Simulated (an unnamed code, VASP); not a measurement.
# CdI2: VASP beside the unnamed code

Aim: how closely do two programs agree when they are given the same cell, functional and k mesh? The structure shown is the end of the VASP relaxation below.

Main program and level: unnamed code; plane waves, with VASP 6.6.1 beside it; single point at PBEsol and band structure at PBEsol.

**1. The starting structure**

The cell holds 3 atoms: 2 I and 1 Cd. Cell: a = 4.346 Å, b = 4.346 Å, c = 18.444 Å, α = 90.0°, β = 90.0°, γ = 120.0°. It derives from CdI2. As first built, before any earlier steps moved the atoms: kind sheets cut from a layered crystal; sheets 1. Vacuum lies along c.

**2. VASP: relaxation, PBEsol**

This run makes the geometry at which the two programs are then compared.

Lines of VASP's logs that name or quote its potential files are left out.

Contents of INCAR:

```
SYSTEM = CdI2
PREC = Normal
ENCUT = 300
EDIFF = 1E-05
NELM = 120
ISMEAR = 0
SIGMA = 0.05
LREAL = .FALSE.
ALGO = Fast
GGA = PS
NBANDS = 19
LORBIT = 11
LWAVE = .FALSE.
LCHARG = .FALSE.
KPAR = 2
IBRION = 2
NSW = 40
ISIF = 2
EDIFFG = -0.03
POTIM = 0.4
MAXMIX = 40
IDIPOL = 3
LDIPOL = .TRUE.
DIPOL = 0.5 0.5 0.5
```

Contents of POSCAR:

```
CdI2
1.0
    4.3463284610      0.0000000000      0.0000000000
   -2.1731642310      3.7640308610      0.0000000000
    0.0000000000      0.0000000000     18.4438929012
I Cd
2 1
Direct
    0.3333333330      0.6666666670      0.5933613340
    0.6666666670      0.3333333330      0.4066386660
    0.0000000000      0.0000000000      0.4999806570
```

Contents of KPOINTS:

```
Automatic mesh
0
Gamma
6 6 1
0 0 0
```

PAW data sets: I and Cd (PBE family, release 64).

Command:

```bash
> mpirun -np 2 vasp_std
```

Numbers of over 12 decimals in the logs are rounded to 6 here.

The log of the run:

```text
[banner, memory and clock lines left out]
running    2 mpi-ranks, on    1 nodes
 distrk:  each k-point on    1 cores,    2 groups
 distr:  one band on    1 cores,    1 groups

 POSCAR found type information on POSCAR I Cd
 POSCAR found :  2 types and       3 ions
|                                                                             |
|               ----> ADVICE to this user running VASP <----                  |
|                                                                             |
|     You enforced a specific xc type in the INCAR file but a different       |
|     [... a line on the potential file left out ...]
|     I HOPE YOU KNOW WHAT YOU ARE DOING!                                     |
|                                                                             |

 LDA part: xc-table for (Slater+PW92), standard interpolation
 POSCAR, INCAR and KPOINTS ok, starting setup
 FFT: planning ... GRIDC
 FFT: planning ... GRID_SOFT
 FFT: planning ... GRID
 WAVECAR not read
 entering main loop
       N       E                     dE             d eps       ncg     rms          rms(c)
DAV:   1     0.164086718178E+03    0.16409E+03   -0.70783E+03   269   0.663E+02
DAV:   2     0.659885541599E+01   -0.15749E+03   -0.15391E+03   378   0.181E+02
DAV:   3    -0.633103322024E+01   -0.12930E+02   -0.12895E+02   313   0.631E+01
DAV:   4    -0.666452013119E+01   -0.33349E+00   -0.33341E+00   374   0.974E+00
DAV:   5    -0.666704292112E+01   -0.25228E-02   -0.25228E-02   350   0.897E-01    0.555E+00
RMM:   6    -0.633293002456E+01    0.33411E+00   -0.58985E-01   266   0.436E+00    0.473E+00
RMM:   7    -0.629994277408E+01    0.32987E-01   -0.17669E-01   266   0.180E+00    0.180E+00
RMM:   8    -0.629667498212E+01    0.32678E-02   -0.11983E-02   266   0.858E-01    0.299E-01
RMM:   9    -0.629667842416E+01   -0.34420E-05   -0.16616E-03   266   0.257E-01    0.102E-01
RMM:  10    -0.629678563133E+01   -0.10721E-03   -0.28650E-04   274   0.102E-01    0.234E-02
RMM:  11    -0.629686210049E+01   -0.76469E-04   -0.53691E-05   228   0.487E-02    0.119E-02
RMM:  12    -0.629691174973E+01   -0.49649E-04   -0.13617E-05   184   0.225E-02    0.966E-03
RMM:  13    -0.629695511466E+01   -0.43365E-04   -0.49226E-06   176   0.120E-02    0.562E-03
RMM:  14    -0.629696410762E+01   -0.89930E-05   -0.14115E-06   135   0.670E-03
   1 F= -.62969641E+01 E0= -.62969641E+01  d E =-.629696E+01
[...]
2 F= -.63041170E+01 E0= -.63041170E+01  d E =-.715286E-02
[...]
3 F= -.63151098E+01 E0= -.63151098E+01  d E =-.181457E-01
[...]
4 F= -.63177538E+01 E0= -.63177538E+01  d E =-.207897E-01
 curvature:  -1.64 expect dE=-0.127E-02 dE for cont linesearch -0.127E-02
 ZBRENT: bracketing found
 ZBRENT: interpolating
 opt :   5.7000  next Energy=    -6.319926 (dE=-0.230E-01)
 bond charge predicted
       N       E                     dE             d eps       ncg     rms          rms(c)
DAV:   1    -0.631731046729E+01    0.44276E-03   -0.71588E-01   266   0.335E+00    0.362E-01
RMM:   2    -0.631959776066E+01   -0.22873E-02   -0.24540E-02   266   0.766E-01    0.979E-02
RMM:   3    -0.631982913363E+01   -0.23137E-03   -0.25998E-03   251   0.306E-01    0.478E-02
RMM:   4    -0.631988380455E+01   -0.54671E-04   -0.56180E-04   237   0.150E-01    0.448E-02
RMM:   5    -0.631988708666E+01   -0.32821E-05   -0.11870E-04   233   0.697E-02    0.291E-02
RMM:   6    -0.631988611745E+01    0.96921E-06   -0.23615E-05   180   0.305E-02
   5 F= -.63198861E+01 E0= -.63198861E+01  d E =-.229220E-01
 curvature:  -2.80 expect dE=-0.223E-05 dE for cont linesearch -0.194E-05
 trial: gam=-0.00937 g(F)=  0.797E-06 g(S)=  0.000E+00 ort = 0.732E-04 (trialstep = 0.194E+01)
 search vector abs. value=  0.104E-06
 reached required accuracy - stopping structural energy minimisation
```

From OUTCAR (step 2):

```text
ion  position               nearest neighbor table
   1  0.333  0.667  0.593-   3 3.04   3 3.04   3 3.04
   2  0.667  0.333  0.407-   3 3.04   3 3.04   3 3.04
   3  0.000  0.000  0.500-   2 3.04   2 3.04   2 3.04   1 3.04   1 3.04   1 3.04

  LATTYP: Found a hexagonal cell.
 ALAT       =     4.3463284610
 C/A-ratio  =     4.2435570774

 Subroutine GETGRP returns: Found  6 space group operations
 (whereof  6 operations were pure point group operations)

The static configuration has the point symmetry C_3v.

 Found      7 irreducible k-points:

   k-points           NKPTS =      7   k-points in BZ     NKDIM =      7   number of bands    NBANDS=     19

   dimension x,y,z NGX =    18 NGY =   18 NGZ =   80
   dimension x,y,z NGXF=    36 NGYF=   36 NGZF=  160

   ENCUT  =  300.0 eV  22.05 Ry    4.70 a.u.   6.14  6.14 26.05*2*pi/ulx,y,z

   NELECT =      26.0000    total number of electrons

 k-points in reciprocal lattice and weights: Automatic mesh
   0.00000000  0.00000000  0.00000000       0.028
   0.16666667 -0.00000000  0.00000000       0.167
   0.33333333 -0.00000000  0.00000000       0.167
   0.50000000 -0.00000000  0.00000000       0.083
   0.16666667  0.16666667  0.00000000       0.167
   0.33333333  0.16666667  0.00000000       0.333
   0.33333333  0.33333333  0.00000000       0.056

 dipolmoment           0.000000      0.000000     -0.000103 electrons x Angstroem

 average (electrostatic) potential at core
       1 -97.9924       2 -97.9911       3 -43.9027

 E-fermi :  -3.3484

 k-point     1 :       0.0000    0.0000    0.0000
  band No.  band energies     occupation
    ...
      9      -4.1282      2.00000
     10      -3.8743      2.00000
     11      -3.8743      2.00000
     12      -3.6049      2.00000
     13      -3.6049      2.00000
     14      -0.7925      0.00000
     15       0.7883      0.00000
     16       2.5337      0.00000
     17       2.5372      0.00000
     18       2.5373      0.00000
    ...

 k-point     2 :       0.1667   -0.0000    0.0000
  band No.  band energies     occupation
    ...
      9      -4.7893      2.00000
     10      -4.2285      2.00000
     11      -4.1802      2.00000
     12      -4.0289      2.00000
     13      -3.5696      2.00000
     14      -0.2988      0.00000
     15       1.4463      0.00000
     16       2.1986      0.00000
     17       2.7717      0.00000
     18       2.9569      0.00000
    ...

 k-point     3 :       0.3333   -0.0000    0.0000
  band No.  band energies     occupation
    ...
      9      -5.8462      2.00000
     10      -4.8103      2.00000
     11      -4.7226      2.00000
     12      -3.8864      2.00000
     13      -3.6457      2.00000
     14      -0.6733      0.00000
     15       1.6422      0.00000
     16       2.7960      0.00000
     17       3.4111      0.00000
     18       3.4794      0.00000
    ...

  Total       -0.9378751     -0.9378751      0.0094211      0.0000000     -0.0000000      0.0000000
  in kB       -4.9799761     -4.9799761      0.0500247      0.0000000     -0.0000000      0.0000000
  external PRESSURE =      -3.3033091 kB  Pullay stress =       0.0000000 kB

  energy-cutoff  :      300.00
  volume of cell :      301.74
      direct lattice vectors                 reciprocal lattice vectors
     4.346328461  0.000000000  0.000000000     0.230079252  0.132836318  0.000000000
    -2.173164231  3.764030861  0.000000000     0.000000000  0.265672636  0.000000000
     0.000000000  0.000000000 18.443892901     0.000000000  0.000000000  0.054218489

 POSITION                                       TOTAL-FORCE (eV/Angst)
 -----------------------------------------------------------------------------------
     -0.00000      2.50935     10.87409        -0.000000     -0.000000     -0.002343
      2.17316      1.25468      7.56937        -0.000000     -0.000000      0.003663
     -0.00000      0.00000      9.22202         0.000000      0.000000     -0.001320
 -----------------------------------------------------------------------------------
    total drift:                               -0.000000      0.000000      0.000301

  FREE ENERGIE OF THE ION-ELECTRON SYSTEM (eV)
  ---------------------------------------------------
  free  energy   TOTEN  =        -6.3198861175 eV

  energy  without entropy=       -6.3198861174  energy(sigma->0) =       -6.31988612

 reached required accuracy - stopping structural energy minimisation

 vacuum level on the upper side and lower side of the slab         2.860         2.861

 total charge
# of ion       s       p       d       tot
------------------------------------------
    1        1.512   2.758   0.013   4.282
    2        1.512   2.758   0.013   4.282
    3        0.385   0.238   9.543  10.167
--------------------------------------------------
tot          3.409   5.753   9.569  18.730

[... 3 further parts left out ...]
```

CONTCAR:

```
CdI2
   1.00000000000000
     4.3463284609999997    0.0000000000000000    0.0000000000000000
    -2.1731642309999999    3.7640308610000002    0.0000000000000000
     0.0000000000000000    0.0000000000000000   18.4438929012000017
  I               Cd
     2     1
Direct
     0.3333333329999988    0.6666666670000012    0.5895768949478554
     0.6666666670000012    0.3333333329999988    0.4104000061644017
     0.0000000000000000    0.0000000000000000    0.5000037558877448
```

The run keeps the 6 symmetry operations of its start, so it cannot find a distortion of lower symmetry.

**3. The unnamed code: single point, PBEsol**

The unnamed code runs on its default PAW (the set named soft_2) files.

The same cell, functional, mesh and smearing now go to the unnamed code, which takes its cutoff from its data sets.

Contents of input.yaml:

```yaml
crystal:
  lattice:
    - [4.34632846, 0.0, 0.0]
    - [-2.17316423, 3.76403086, 0.0]
    - [0.0, 0.0, 18.4438929]
  atoms:
    - { symbol: I, position: [0.33333333, 0.66666667, 0.58957689] }
    - { symbol: I, position: [0.66666667, 0.33333333, 0.41040001] }
    - { symbol: Cd, position: [0.0, 0.0, 0.50000376] }
hamiltonian:
  xc: pbesol
  pseudopotentials: { kind: paw }
kpoints:
  mp_grid: { grid: [6, 6, 1] }
scf:
  occupations: { method: gaussian, width: 0.05 }
  n_extra_bands: 4
efield:
  axis: 3
  dipole_correction: true
  ramp_width: 0.04
output:
  forces: true
  eigenvalues: true
  write_density: true
  write_potential: true
  elf: true
  volumetric_format: npy
```

Command:

```bash
> dft run input.yaml --threads 2 --pin off --max-ram 4608MiB --backend cpu --events-out ev --progress --plain --runs-dir out
```

The log of the run:

```text
scf.n_extra_bands = 4 over 27 filled bands (N_el = 54.0): the run solves 31 bands
Engine: dft, aarch64-unknown-linux-gnu
Pseudopotentials: kind: paw
Pseudopotential: I, paw, valence charge 17, recommended cutoff 420 eV (normal), I.paw
Pseudopotential: Cd, paw, valence charge 20, recommended cutoff 420 eV (normal), Cd.paw
Functional definition: PBEsol
  exchange = pbesol_x
  correlation = pbesol_c
Crystal: 3 atoms, lattice volume = 301.737 Å³
Basis set: ecut = 420 eV, 5935 PW (Γ), exchange–correlation on 60×60×250 points (8 copies of the dense FFT grid, shifted against one another)
Bands: 31, of which v1, the nominal top of the filled ones, is band 27 counted from 1 (26 counted from 0)
Symmetry: 6 space group operations
Space group: P3m1 (ITA 156), of the structure as read, at distance tolerance 6.7e-5 Å
k-points: 7 of 36 (time reversal used)
Non-local potential: I, projectors of the file, l = 0: 2, l = 1: 2, l = 2: 2, l = 3: 2
Non-local potential: Cd, projectors of the file, l = 0: 3, l = 1: 2, l = 2: 2, l = 3: 1
PAW form: soft (Blöchl's): semilocal exchange-correlation on the pseudo side does not see the compensation charge
PAW frozen core: I, regenerated for the run's functional, and the local potential with it (the file was generated under x = pbe(κ = 0.804, μ = 0.219515), c = pbe(β = 0.066725))
PAW frozen core: Cd, regenerated for the run's functional, and the local potential with it (the file was generated under x = pbe(κ = 0.804, μ = 0.219515), c = pbe(β = 0.066725))
PAW one-centre angular grid: I, 590 points (default); XC on 64 Gauss nodes
PAW one-centre angular grid: Cd, 590 points (default); XC on 64 Gauss nodes
Initial density: superposition of atomic densities (neutral atoms: chi_scale 0, normalization atom), corrected by the library's trained network
Initial wavefunctions: pseudopotential atomic-orbital guess
Functional: x = pbesol(κ = 0.804, μ = 0.123457), c = pbesol(β = 0.046)
SCF iter   1: F=—  HF=-23050.270073 eV  |F-HF|=—  |Δ(HF+E_count)|=         —  Δρ=2.00e-3  dr2=1.66e-2  ethr=1.77e-3  p=0.000 e·Å  D=6.40e-5 V/Å  ΔV_dip=-0.00 eV  dr2_dipole=6.97e-8  V_vac-E_F(+/−)=5.34/5.34 eV  ⟨swp⟩=13.3  Hψ=1218  notcnv=0
efield: sawtooth ramp at fractional position 0.9800 (placed from the atoms, in the widest stretch of the axis that holds none; the zero of the levels goes with the place), width 0.0400; the density the first Hamiltonian is built on has a dipole p = 0.000 e·Å; the dipole correction subtracts the counter field D = 6.40e-5 V/Å, which shifts the + side's vacuum level by -0.00 eV against the − side's; the planar-averaged density in the ramp window peaks in size at 3.2e-5 e/Å³
preconditioner: auto → Resta (q_TF=auto, 2.048 Å⁻¹)  ε∞=2.1  [insulator: Δε(μ)=2.528 eV  Ē_g=10.576 eV  σ=0.050 eV  W_gap=1.00  n_scr=54 (ndim 8)  ℏωp=10.9 eV  f_vac=0.642  D(μ)=0.00/eV (n_scr^D=0)  ε∞_Penn≈2.1  vacuum switching on, ρ_ref=8.1e-3 e/Å³]
SCF iter   2: F=—  HF=-23050.265193 eV  |F-HF|=—  |Δ(HF+E_count)|=   4.88e-3  Δρ=7.23e-4  dr2=1.37e-3  ethr=3.07e-5  p=0.000 e·Å  D=1.36e-4 V/Å  ΔV_dip=-0.00 eV  dr2_dipole=1.90e-7  V_vac-E_F(+/−)=5.26/5.27 eV  ⟨swp⟩=2.9  Hψ=402  notcnv=0
SCF iter   3: F=—  HF=-23050.265432 eV  |F-HF|=—  |Δ(HF+E_count)|=   2.39e-4  Δρ=2.52e-4  dr2=1.43e-4  ethr=2.53e-6  p=-0.000 e·Å  D=-3.61e-5 V/Å  ΔV_dip=0.00 eV  dr2_dipole=3.05e-7  V_vac-E_F(+/−)=5.23/5.23 eV  ⟨swp⟩=3.3  Hψ=358  notcnv=0
SCF iter   4: F=—  HF=-23050.265546 eV  |F-HF|=—  |Δ(HF+E_count)|=   1.13e-4  Δρ=5.53e-5  dr2=1.25e-5  ethr=2.65e-7  p=0.000 e·Å  D=2.56e-4 V/Å  ΔV_dip=-0.00 eV  dr2_dipole=1.24e-6  V_vac-E_F(+/−)=5.21/5.22 eV  ⟨swp⟩=2.0  Hψ=268  notcnv=0
SCF iter   5: F=—  HF=-23050.265576 eV  |F-HF|=—  |Δ(HF+E_count)|=   3.03e-5  Δρ=1.95e-5  dr2=6.20e-6  ethr=2.31e-8  p=-0.000 e·Å  D=-1.86e-4 V/Å  ΔV_dip=0.00 eV  dr2_dipole=2.04e-6  V_vac-E_F(+/−)=5.21/5.21 eV  ⟨swp⟩=2.1  Hψ=313  notcnv=0
SCF iter   6: F=—  HF=-23050.265575 eV  |F-HF|=—  |Δ(HF+E_count)|=   6.66e-7  Δρ=8.99e-6  dr2=3.07e-7  ethr=1.15e-8  p=0.000 e·Å  D=9.86e-5 V/Å  ΔV_dip=-0.00 eV  dr2_dipole=3.98e-8  V_vac-E_F(+/−)=5.21/5.21 eV  ⟨swp⟩=2.0  Hψ=242  notcnv=0
SCF iter   7: F=-23050.265576 eV  HF=-23050.265576 eV  |F-HF|=4.65e-8  |Δ(HF+E_count)|=   6.31e-7  Δρ=2.81e-6  dr2=2.47e-8  ethr=1.85e-10  p=0.000 e·Å  D=6.27e-5 V/Å  ΔV_dip=-0.00 eV  dr2_dipole=2.38e-11  V_vac-E_F(+/−)=5.21/5.21 eV  ⟨swp⟩=16.3  Hψ=1714  notcnv=0
SCF 1 converged in 7 iterations: F = -23050.265576 eV  dr2 = 2.47e-8
  greatest PAW one-centre occupation: 1.000 electrons in one spin orbital (limit 2), on the Cd atom at site 2 (counted from 0), in its partial waves of l = 0
WARN: The output density's exchange-correlation potential varies sharply where the density is thin. Do not read a vacuum level from v_tot or v_xc, or from such a field of the output density. On a cell that repeats whose density bears no net charge and no dipole along the vacuum's axis use v_es (v_loc + v_h of the components); under efield.dipole_correction with no amplitude use v_es + v_field, which holds any externa [...]
SCF converged after 7 iterations
Free energy (F): -23050.265576 eV
Harris-Foulkes:  -23050.265576 eV  (|F-HF|=4.65e-8)
Internal energy: -23050.265576 eV  (E = F + TS)
E sigma→0 (E₀):  -23050.265576 eV
Fermi energy:    -0.798735 eV
Dipole field:    D = 0.000057 V/Å  (p = 0.000096 e·Å, saw-weighted, corrected)
Work function:   Φ+ = 5.2115 eV   Φ− = 5.2125 eV
Levels:          The Fermi level and band energies are counted from a zero that moves with the ramp; work functions are not
--- Per-component energies (eV) ---
  E_band       = -1693.476184
  E_kinetic    = 881.852117
  E_local      = -34325.064598  (includes V_loc(G=0)·N_el)
  E_nonlocal   = -140.168038
  E_hartree    = 16870.265884
  E_xc         = -428.051132
  E_vxc        = -475.518150  (∫ρ·V_xc dr)
  E_paw        = -13487.883365  (= ΣΔE_a)
  E_vpaw       = -1375.097306  (= ΣTr[D̂ρ^β])
  E_aug_tail   = 0.000062  (compensation charges beyond the density's cutoff)
  E_efield     = 0.000000  (sawtooth field / dipole correction)
  E_vefield    = -0.000000  (∫n·V_field dr)
  E_ewald      = 7577.617252
  E_core_change = 1.166244  (= ΣΔE_core)
  E_smearing   = -0.000000  (= −TS)
  E_closure    = -0.000000  (closes the sum)
  Σ components = -23050.265576   (vs F -23050.265576, Δ=0.00e0)
--- Forces (eV/Å), atoms counted from 1 ---
  atom   1  I     -0.00000000     0.00000000    -0.02877905
  atom   2  I      0.00000000    -0.00000000     0.03028029
  atom   3  Cd    -0.00000000     0.00000000    -0.00150463
  max |Σ_I F_I| component: 3.39e-6 eV/Å
--- Band table (eV; the first three rows and the last of 7) ---
  k-point 0: bands = [... 23 lower, -2.3844, -2.3844, -2.1109, -2.1109, 0.7153, 2.2889, 4.0533, 4.0533]
  k-point 1: bands = [... 23 lower, -2.7349, -2.6861, -2.5391, -2.0775, 1.2070, 2.9500, 3.7033, 4.2739]
  k-point 2: bands = [... 23 lower, -3.3165, -3.2268, -2.3944, -2.1527, 0.8329, 3.1453, 4.3055, 4.9285]
  k-point 6: bands = [... 23 lower, -4.2870, -3.8880, -2.4753, -2.4749, 1.2002, 4.3435, 4.3441, 5.5603]
```

It took 3.9 s on 2 threads of Arm Neoverse V1, shared host; peak memory 0.47 GiB; 7.5 s of CPU time.

The column dr2 measures how far the density is from self-consistency, as an energy; F and HF (Harris–Foulkes) agree once it is small.

**4. Side by side**

Known differences besides the PAW data sets themselves: the data sets hold 54 valence electrons in the unnamed code (default PAW (the set named soft_2) files) and 26 in VASP; the cutoff is 420 eV in the unnamed code and 300 eV in VASP (PREC = Normal); the unnamed code makes its cores anew for this functional, VASP keeps those of its PBE data sets; VASP leaves aspherical gradient terms in its spheres out (LASPH is not set), the unnamed code keeps them. Total energies have different zeros and are not compared.

Both answers:

```
              quantity  unnamed  VASP  difference
gap on the k mesh (eV)   2.557  2.543      +0.014
```

At this near-relaxed geometry the largest component of a force difference is 27 meV/Å.

**5. What moves the difference**

The difference is large enough to ask for its cause, so further runs change the set-up of one program at a time, as the table lists.

```
                                                           run  r.m.s. force difference (meV/Å)
                                                      as above                               13
cores kept as stored, as VASP does, whose cores stay as stored                               12
                      unnamed's larger PAW set (cutoff 620 eV)                               12
                   norm-conserving potentials (cutoff 1388 eV)                               12
```

Wall times of the further runs, in the table's order: the unnamed code 3.5 s, the unnamed code 6 s and the unnamed code 14 s, on 2 threads of Arm Neoverse V1, shared host.

[end of part 1 of 2]

[Lines on the potential files, build, host, timing and source positions are cut from VASP's logs without a mark.]

[Logs are printed without paths, hosts, clocks, repeated set-up lines and the standing remarks that a program may print on its own settings, such as how far it seeks lower states.]

[Hosts, paths, dates, database ids (printed as entryN), source tags and the programs' standing remarks are cut or masked in the printed files.]
